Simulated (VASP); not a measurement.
# Li2MgH4 (Pbam) in VASP: notebook

Li2MgH4 is run at these levels: PBEsol; tasks: single point.

Program: VASP 6.6.1. These are calculated values, not measurements. Logs are shortened: lines on timing, memory, paths and dates and some standing lists are left out, and cuts for length are marked.

## (1) The cell of the first run

The structure is orthorhombic, space group Pbam (No. 55). The conventional cell has a = 4.924 Å, b = 9.301 Å, c = 2.925 Å, α = 90.00°, β = 90.00°, γ = 90.00°. Li (site symmetry m) has 6 H at 1.92 to 2.14 Å within 2.5 Å. Mg (site symmetry 2/m) has 6 H at 1.96 Å within 2.6 Å. H (site symmetry m) has 2 Li at 1.92 to 2.10 Å and 2 Mg at 1.96 Å within 2.5 Å. H (site symmetry m) has 1 Mg at 1.96 Å and 4 Li at 1.98 to 2.14 Å within 2.6 Å.

## (2) Single point, PBEsol

The input, INCAR:

```
PREC = Accurate
ENCUT = 520
EDIFF = 1E-6
ISMEAR = 0
SIGMA = 0.01
LREAL = False
LASPH = True
NELM = 100
ALGO = Normal
ISIF = 2
LWAVE = False
LCHARG = False
GGA = PS
NBANDS = 25
```

The input, KPOINTS:

```
Automatic mesh
0
Gamma
  3 2 6
```

The input, POSCAR:

```
Li2MgH4
1.0
    4.9236270000      0.0000000000      0.0000000000
    0.0000000000      9.3005400000      0.0000000000
    0.0000000000      0.0000000000      2.9249290000
Li Mg H
4 2 8
Direct
    0.9824480000      0.2894650000      0.5000000000
    0.0175520000      0.7105350000      0.5000000000
    0.4824480000      0.2105350000      0.5000000000
    0.5175520000      0.7894650000      0.5000000000
    0.5000000000      0.5000000000      0.0000000000
    0.0000000000      0.0000000000      0.0000000000
    0.7059880000      0.5871100000      0.5000000000
    0.2940120000      0.4128900000      0.5000000000
    0.2059880000      0.9128900000      0.5000000000
    0.7940120000      0.0871100000      0.5000000000
    0.7178570000      0.3229840000      0.0000000000
    0.2821430000      0.6770160000      0.0000000000
    0.2178570000      0.1770160000      0.0000000000
    0.7821430000      0.8229840000      0.0000000000
```

Potentials or basis: VASP PAW PBE potentials, release 64 (Li_sv, Mg, H).

Run with:

```console
$ cat potpaw_PBE.64/Li_sv/POTCAR potpaw_PBE.64/Mg/POTCAR potpaw_PBE.64/H/POTCAR > POTCAR
$ mpirun -np 1 vasp_std > vasp.out
```

OUTCAR:

```text
PREC = Accurate
   ENCUT = 520
   EDIFF = 1E-6
   ISMEAR = 0
   LREAL = False
   LASPH = True
   NELM = 100
   ISIF = 2
   GGA = PS

 ion  position               nearest neighbor table
   1  0.982  0.289  0.500-   3 2.57   3 2.57   6 3.06   6 3.06
   2  0.018  0.711  0.500-   4 2.57   4 2.57   6 3.06   6 3.06
   3  0.482  0.211  0.500-   1 2.57   1 2.57   5 3.06   5 3.06
   4  0.518  0.789  0.500-   2 2.57   2 2.57   5 3.06   5 3.06
   5  0.500  0.500  0.000-   7 1.96   8 1.96   7 1.96   8 1.96  11 1.96  12 1.96   3 3.06   4 3.06
                             3 3.06   4 3.06
   6  0.000  0.000  0.000-   9 1.96  10 1.96   9 1.96  10 1.96  13 1.96  14 1.96   1 3.06   2 3.06
                             1 3.06   2 3.06
   7  0.706  0.587  0.500-   5 1.96   5 1.96
   8  0.294  0.413  0.500-   5 1.96   5 1.96
   9  0.206  0.913  0.500-   6 1.96   6 1.96
  10  0.794  0.087  0.500-   6 1.96   6 1.96
  11  0.718  0.323  0.000-   5 1.96
  12  0.282  0.677  0.000-   5 1.96
  13  0.218  0.177  0.000-   6 1.96
  14  0.782  0.823  0.000-   6 1.96

  LATTYP: Found a simple orthorhombic cell.
 ALAT       =     2.9249290000
 B/A-ratio  =     1.6833321424
 C/A-ratio  =     3.1797489785

  Lattice vectors:

 A1 = (   0.0000000000,   0.0000000000,   2.9249290000)
 A2 = (   4.9236270000,   0.0000000000,   0.0000000000)
 A3 = (   0.0000000000,   9.3005400000,   0.0000000000)

Analysis of symmetry for initial positions (statically):
=====================================================================
 Subroutine PRICEL returns:
 Original cell was already a primitive cell.

 Routine SETGRP: Setting up the symmetry group for a
 simple orthorhombic supercell.

 Subroutine GETGRP returns: Found  8 space group operations
 (whereof  4 operations were pure point group operations)
 out of a pool of  8 trial point group operations.

The static configuration has the point symmetry C_2h.
 The point group associated with its full space group is D_2h.

Analysis of symmetry for dynamics (positions and initial velocities):
=====================================================================
 Subroutine PRICEL returns:
 Original cell was already a primitive cell.

 Routine SETGRP: Setting up the symmetry group for a
 simple orthorhombic supercell.

 Subroutine GETGRP returns: Found  8 space group operations
 (whereof  4 operations were pure point group operations)
[... 132 lines left out ...]
   EFERMI =   0.00;   METHOD = LEGACY
   ISMEAR =     0;   SIGMA  =   0.01  broadening in eV -4-tet -1-fermi 0-gaus
   EFERMI_NEDOS =   21; number of points for ismear=-14 and -15
   IALGO  =     38    algorithm
   IMIX   =      4    mixing-type and parameters
     AMIX     =   0.40;   BMIX     =  1.00
     AMIX_MAG =   1.60;   BMIX_MAG =  1.00
  volume/ion in A,a.u.               =       9.57        64.56
  Fermi-wavevector in a.u.,A,eV,Ry     =   0.922945  1.744113 11.589810  0.851827
  Thomas-Fermi vector in A             =   2.048527
   LORBIT       =      0    0 simple, 1 ext, 2 COOP (PROOUT), +10 PAW based schemes
   GGA     = PS    functional components
   LHFCALC =     F    Hartree Fock is set to
   AEXX    =    0.0000 exact exchange contribution
   IVDW    =     0    specifies the selected vdW correction
   LEPSILON=     F    determine dielectric tensor
   LRPA    =     F    only Hartree local field effects (RPA)
 non-spin polarized calculation
 Gauss-broadening in eV      SIGMA  =   0.01
  energy-cutoff  :      520.00
  volume of cell :      133.94
 maximum number of plane-waves:      3628
 NGX is ok and might be reduce to    40
   NGX = 19   NGY = 35   NGZ = 11

 number of electron      24.0000006 magnetization

 Free energy of the ion-electron system (eV)
  ---------------------------------------------------
  ext. energy  EPLUGINS =         0.00000000
  ---------------------------------------------------
  free energy    TOTEN  =       -41.91123589 eV

  energy without entropy =      -41.91123589  energy(sigma->0) =      -41.91123589

 E-fermi :  -0.3183     XC(G=0):  -8.3223

 val. band max:       -0.3833974345   @ k =   0.0000   0.0000   0.5000
 cond. band min:       2.9202136613   @ k =   0.3333   0.0000   0.5000
 fundamental gap:      3.3036110958
 Fermi energy:        -0.3182948548

 k-point     1 :       0.0000    0.0000    0.0000
  band No.  band energies     occupation
      1     -44.1464      2.00000
      2     -44.1462      2.00000
      3     -44.1045      2.00000
      4     -44.1044      2.00000
      5      -6.4680      2.00000
      6      -5.5081      2.00000
[... 421 lines left out ...]
     23       8.7089      0.00000
     24       8.7089      0.00000
 [bands above 24 left out]

------------------------ aborting loop because EDIFF is reached ----------------------------------------

  FORCE on cell =-STRESS in cart. coord.  units (eV):
  Direction    XX          YY          ZZ          XY          YZ          ZX
  --------------------------------------------------------------------------------------
  -------------------------------------------------------------------------------------
  Total       -0.9184004     -1.0982772     -0.9060724      0.0000000      0.0000000      0.0000000
  in kB      -10.9858589    -13.1375359    -10.8383917      0.0000000      0.0000000      0.0000000
  external PRESSURE =     -11.6539288 kB  Pullay stress =       0.0000000 kB

 VOLUME and BASIS-vectors are now :
 -----------------------------------------------------------------------------
  energy-cutoff  :      520.00
  volume of cell :      133.94
      direct lattice vectors                 reciprocal lattice vectors
     4.923627000  0.000000000  0.000000000     0.203102306  0.000000000  0.000000000
     0.000000000  9.300540000  0.000000000     0.000000000  0.107520639  0.000000000
     0.000000000  0.000000000  2.924929000     0.000000000  0.000000000  0.341888641

 POSITION                                       TOTAL-FORCE (eV/Angst)
 -----------------------------------------------------------------------------------
      4.83721      2.69218      1.46246         0.000119     -0.001064      0.000000
      0.08642      6.60836      1.46246        -0.000119      0.001064     -0.000000
      2.37539      1.95809      1.46246         0.000119      0.001064      0.000000
      2.54823      7.34245      1.46246        -0.000119     -0.001064     -0.000000
      2.46181      4.65027      0.00000         0.000000      0.000000      0.000000
      0.00000      0.00000      0.00000         0.000000      0.000000      0.000000
      3.47602      5.46044      1.46246         0.003255      0.020917     -0.000000
      1.44761      3.84010      1.46246        -0.003255     -0.020917      0.000000
      1.01421      8.49037      1.46246         0.003255     -0.020917      0.000000
      3.90942      0.81017      1.46246        -0.003255      0.020917     -0.000000
      3.53446      3.00393      0.00000         0.006079     -0.039111     -0.000000
      1.38917      6.29661      0.00000        -0.006079      0.039111      0.000000
      1.07265      1.64634      0.00000         0.006079      0.039111      0.000000
      3.85098      7.65420      0.00000        -0.006079     -0.039111      0.000000
 -----------------------------------------------------------------------------------
    total drift:                               -0.000000      0.000000     -0.000000

  FREE ENERGIE OF THE ION-ELECTRON SYSTEM (eV)
  ---------------------------------------------------
  free  energy   TOTEN  =       -41.9112358924 eV

  energy  without entropy=      -41.9112358924  energy(sigma->0) =      -41.91123589
```

OSZICAR:

```text
N       E                     dE             d eps       ncg     rms          rms(c)
DAV:   1     0.813367986181E+02    0.81337E+02   -0.97066E+03   800   0.905E+02
DAV:   2    -0.262509332610E+02   -0.10759E+03   -0.10175E+03   907   0.217E+02
DAV:   3    -0.433674080914E+02   -0.17116E+02   -0.16960E+02  1425   0.524E+01
DAV:   4    -0.443902096534E+02   -0.10228E+01   -0.10194E+01  1167   0.162E+01
DAV:   5    -0.444502147281E+02   -0.60005E-01   -0.60001E-01  1253   0.270E+00    0.827E+00
DAV:   6    -0.425519423850E+02    0.18983E+01   -0.11672E+00   971   0.362E+00    0.424E+00
DAV:   7    -0.418922582364E+02    0.65968E+00   -0.16101E+00   986   0.442E+00    0.727E-01
DAV:   8    -0.419127745495E+02   -0.20516E-01   -0.12029E-01  1121   0.144E+00    0.254E-01
DAV:   9    -0.419110932747E+02    0.16813E-02   -0.51173E-03  1062   0.302E-01    0.119E-01
DAV:  10    -0.419112210034E+02   -0.12773E-03   -0.63112E-04  1013   0.131E-01    0.117E-02
DAV:  11    -0.419112345378E+02   -0.13534E-04   -0.89371E-05  1131   0.463E-02    0.815E-03
DAV:  12    -0.419112364915E+02   -0.19537E-05   -0.79785E-06  1118   0.146E-02    0.614E-03
DAV:  13    -0.419112358924E+02    0.59910E-06   -0.18760E-06   914   0.755E-03
   1 F= -.41911236E+02 E0= -.41911236E+02  d E =-.614073E-22
```

stdout:

```text
POSCAR found type information on POSCAR LiMgH
 POSCAR found :  3 types and      14 ions
 scaLAPACK will be used
 -----------------------------------------------------------------------------
|                                                                             |
|                                                                             |
|     You enforced a specific xc type in the INCAR file but a different       |
|     I HOPE YOU KNOW WHAT YOU ARE DOING!                                     |
|                                                                             |
 -----------------------------------------------------------------------------

 LDA part: xc-table for (Slater+PW92), standard interpolation
 POSCAR, INCAR and KPOINTS ok, starting setup
 FFT: planning ... GRIDC
 FFT: planning ... GRID_SOFT
 FFT: planning ... GRID
 WAVECAR not read
 entering main loop
```

Run time: 39 s. Hardware: 1 thread of AMD EPYC 9R45 (Zen 5), shared host; peak memory 0.23 GiB.

What came out:

- Free energy: -41.9112 eV
- Largest force: 0.040 eV/Å
- Band gap on the k mesh: 3.30 eV, indirect (least direct gap 3.97 eV)

Forces in eV/Å, atoms in the order of the input:
```
Li   0.000 -0.001  0.000
Li   0.000  0.001  0.000
Li   0.000  0.001  0.000
Li   0.000 -0.001  0.000
Mg   0.000  0.000  0.000
Mg   0.000  0.000  0.000
H    0.003  0.021  0.000
H   -0.003 -0.021  0.000
H    0.003 -0.021  0.000
H   -0.003  0.021  0.000
H    0.006 -0.039  0.000
H   -0.006  0.039  0.000
H    0.006  0.039  0.000
H   -0.006 -0.039  0.000
```

Levels at points of the mesh, in eV from the valence-band top:
```
           k point  band 9  band 10  band 11  band 12  band 13  band 14  band 15  band 16
(0.00, 0.00, 0.00)   -1.86    -1.68    -0.99    -0.33     3.64     4.11     5.16     6.13
(0.00, 0.50, 0.00)   -2.30    -2.30    -0.27    -0.27     3.84     3.84     5.41     5.41
(0.00, 0.00, 0.50)   -0.68    -0.65    -0.60     0.00     4.12     4.70     4.92     4.99
(0.00, 0.50, 0.50)   -0.66    -0.66    -0.24    -0.24     4.55     4.55     4.57     4.57
```

Caveat: the k points lie up to 0.43 Å⁻¹ apart; the cutoff is under 1.25 times the usual one of these potentials, so pressure, stress and relaxed cells hold a basis-set (Pulay) error; the PAW data sets were made with another functional, which shifts forces and pressure a little. A hybrid or GW would open this gap; PBEsol tends to underestimate it.

## (3) Single point, PBEsol

The input, INCAR:

```
SYSTEM = Li2MgH4
PREC = Accurate ; ENCUT = 520
EDIFF = 1E-6 ; ISMEAR = 0
SIGMA = 0.01 ; LREAL = .False.
LASPH = .True. ; NELM = 60
ALGO = Normal ; ISIF = 2
LWAVE = .False. ; LCHARG = .False.
GGA = PS ; NBANDS = 25
```

The input, KPOINTS:

```
Automatic mesh
0
Gamma
  3 2 6
  0 0 0
```

POSCAR is that of step 2.

Potentials or basis: VASP PAW PBE potentials, release 64 (Li_sv, Mg, H).

Run with:

```console
$ cat potpaw_PBE.64/Li_sv/POTCAR potpaw_PBE.64/Mg/POTCAR potpaw_PBE.64/H/POTCAR > POTCAR
$ mpirun -np 1 vasp_std > vasp.out
```

OUTCAR:

```text
SYSTEM = Li2MgH4
   PREC = Accurate
   ENCUT = 520
   EDIFF = 1E-6
   ISMEAR = 0
   LREAL = .False.
   LASPH = .True.
   NELM = 60
   ISIF = 2
   GGA = PS

 ion  position               nearest neighbor table
   1  0.982  0.289  0.500-   3 2.57   3 2.57   6 3.06   6 3.06
   2  0.018  0.711  0.500-   4 2.57   4 2.57   6 3.06   6 3.06
   3  0.482  0.211  0.500-   1 2.57   1 2.57   5 3.06   5 3.06
   4  0.518  0.789  0.500-   2 2.57   2 2.57   5 3.06   5 3.06
   5  0.500  0.500  0.000-   7 1.96   8 1.96   7 1.96   8 1.96  11 1.96  12 1.96   3 3.06   4 3.06
                             3 3.06   4 3.06
   6  0.000  0.000  0.000-   9 1.96  10 1.96   9 1.96  10 1.96  13 1.96  14 1.96   1 3.06   2 3.06
                             1 3.06   2 3.06
[... 668 lines left out ...]
     0.000000000  9.300540000  0.000000000     0.000000000  0.107520639  0.000000000
     0.000000000  0.000000000  2.924929000     0.000000000  0.000000000  0.341888641

 POSITION                                       TOTAL-FORCE (eV/Angst)
 -----------------------------------------------------------------------------------
      4.83721      2.69218      1.46246         0.000119     -0.001064      0.000000
      0.08642      6.60836      1.46246        -0.000119      0.001064     -0.000000
      2.37539      1.95809      1.46246         0.000119      0.001064      0.000000
      2.54823      7.34245      1.46246        -0.000119     -0.001064     -0.000000
      2.46181      4.65027      0.00000         0.000000      0.000000      0.000000
      0.00000      0.00000      0.00000         0.000000      0.000000      0.000000
      3.47602      5.46044      1.46246         0.003255      0.020917     -0.000000
      1.44761      3.84010      1.46246        -0.003255     -0.020917      0.000000
      1.01421      8.49037      1.46246         0.003255     -0.020917      0.000000
      3.90942      0.81017      1.46246        -0.003255      0.020917     -0.000000
      3.53446      3.00393      0.00000         0.006079     -0.039111     -0.000000
      1.38917      6.29661      0.00000        -0.006079      0.039111      0.000000
      1.07265      1.64634      0.00000         0.006079      0.039111      0.000000
      3.85098      7.65420      0.00000        -0.006079     -0.039111      0.000000
 -----------------------------------------------------------------------------------
    total drift:                               -0.000000      0.000000     -0.000000

  FREE ENERGIE OF THE ION-ELECTRON SYSTEM (eV)
  ---------------------------------------------------
  free  energy   TOTEN  =       -41.9112358924 eV

  energy  without entropy=      -41.9112358924  energy(sigma->0) =      -41.91123589
```

OSZICAR:

```text
N       E                     dE             d eps       ncg     rms          rms(c)
DAV:   1     0.813367986181E+02    0.81337E+02   -0.97066E+03   800   0.905E+02
DAV:   2    -0.262509332610E+02   -0.10759E+03   -0.10175E+03   907   0.217E+02
DAV:   3    -0.433674080914E+02   -0.17116E+02   -0.16960E+02  1425   0.524E+01
DAV:   4    -0.443902096534E+02   -0.10228E+01   -0.10194E+01  1167   0.162E+01
DAV:   5    -0.444502147281E+02   -0.60005E-01   -0.60001E-01  1253   0.270E+00    0.827E+00
DAV:   6    -0.425519423850E+02    0.18983E+01   -0.11672E+00   971   0.362E+00    0.424E+00
DAV:   7    -0.418922582364E+02    0.65968E+00   -0.16101E+00   986   0.442E+00    0.727E-01
DAV:   8    -0.419127745495E+02   -0.20516E-01   -0.12029E-01  1121   0.144E+00    0.254E-01
DAV:   9    -0.419110932747E+02    0.16813E-02   -0.51173E-03  1062   0.302E-01    0.119E-01
DAV:  10    -0.419112210034E+02   -0.12773E-03   -0.63112E-04  1013   0.131E-01    0.117E-02
DAV:  11    -0.419112345378E+02   -0.13534E-04   -0.89371E-05  1131   0.463E-02    0.815E-03
DAV:  12    -0.419112364915E+02   -0.19537E-05   -0.79785E-06  1118   0.146E-02    0.614E-03
DAV:  13    -0.419112358924E+02    0.59910E-06   -0.18760E-06   914   0.755E-03
   1 F= -.41911236E+02 E0= -.41911236E+02  d E =-.614073E-22
```

Run time: 37 s. Hardware: 1 thread of AMD EPYC 9R45 (Zen 5), shared host; peak memory 0.23 GiB.

What came out:

```yaml
Free_energy: -41.9112 eV
Largest_force: 0.040 eV/Å
Band_gap_on_the_k_mesh: 3.30 eV, indirect (least direct gap 3.97 eV)
```

Forces on the atoms (eV/Å):
```
Li   0.000 -0.001  0.000
Li   0.000  0.001  0.000
Li   0.000  0.001  0.000
Li   0.000 -0.001  0.000
Mg   0.000  0.000  0.000
Mg   0.000  0.000  0.000
H    0.003  0.021  0.000
H   -0.003 -0.021  0.000
H    0.003 -0.021  0.000
H   -0.003  0.021  0.000
H    0.006 -0.039  0.000
H   -0.006  0.039  0.000
H    0.006  0.039  0.000
H   -0.006 -0.039  0.000
```

Levels at points of the mesh, in eV from the valence-band top:
| k point | band 10 | band 11 | band 12 | band 13 | band 14 | band 15 |
| --- | --- | --- | --- | --- | --- | --- |
| (0.00, 0.00, 0.00) | -1.68 | -0.99 | -0.33 | 3.64 | 4.11 | 5.16 |
| (0.00, 0.50, 0.00) | -2.30 | -0.27 | -0.27 | 3.84 | 3.84 | 5.41 |
| (0.00, 0.00, 0.50) | -0.65 | -0.60 | 0.00 | 4.12 | 4.70 | 4.92 |
| (0.00, 0.50, 0.50) | -0.66 | -0.24 | -0.24 | 4.55 | 4.55 | 4.57 |

Caveat: the k points lie up to 0.43 Å⁻¹ apart; the cutoff is under 1.25 times the usual one of these potentials, so pressure, stress and relaxed cells hold a basis-set (Pulay) error; the PAW data sets were made with another functional, which shifts forces and pressure a little. As with any semilocal functional, this PBEsol gap is likely too small.
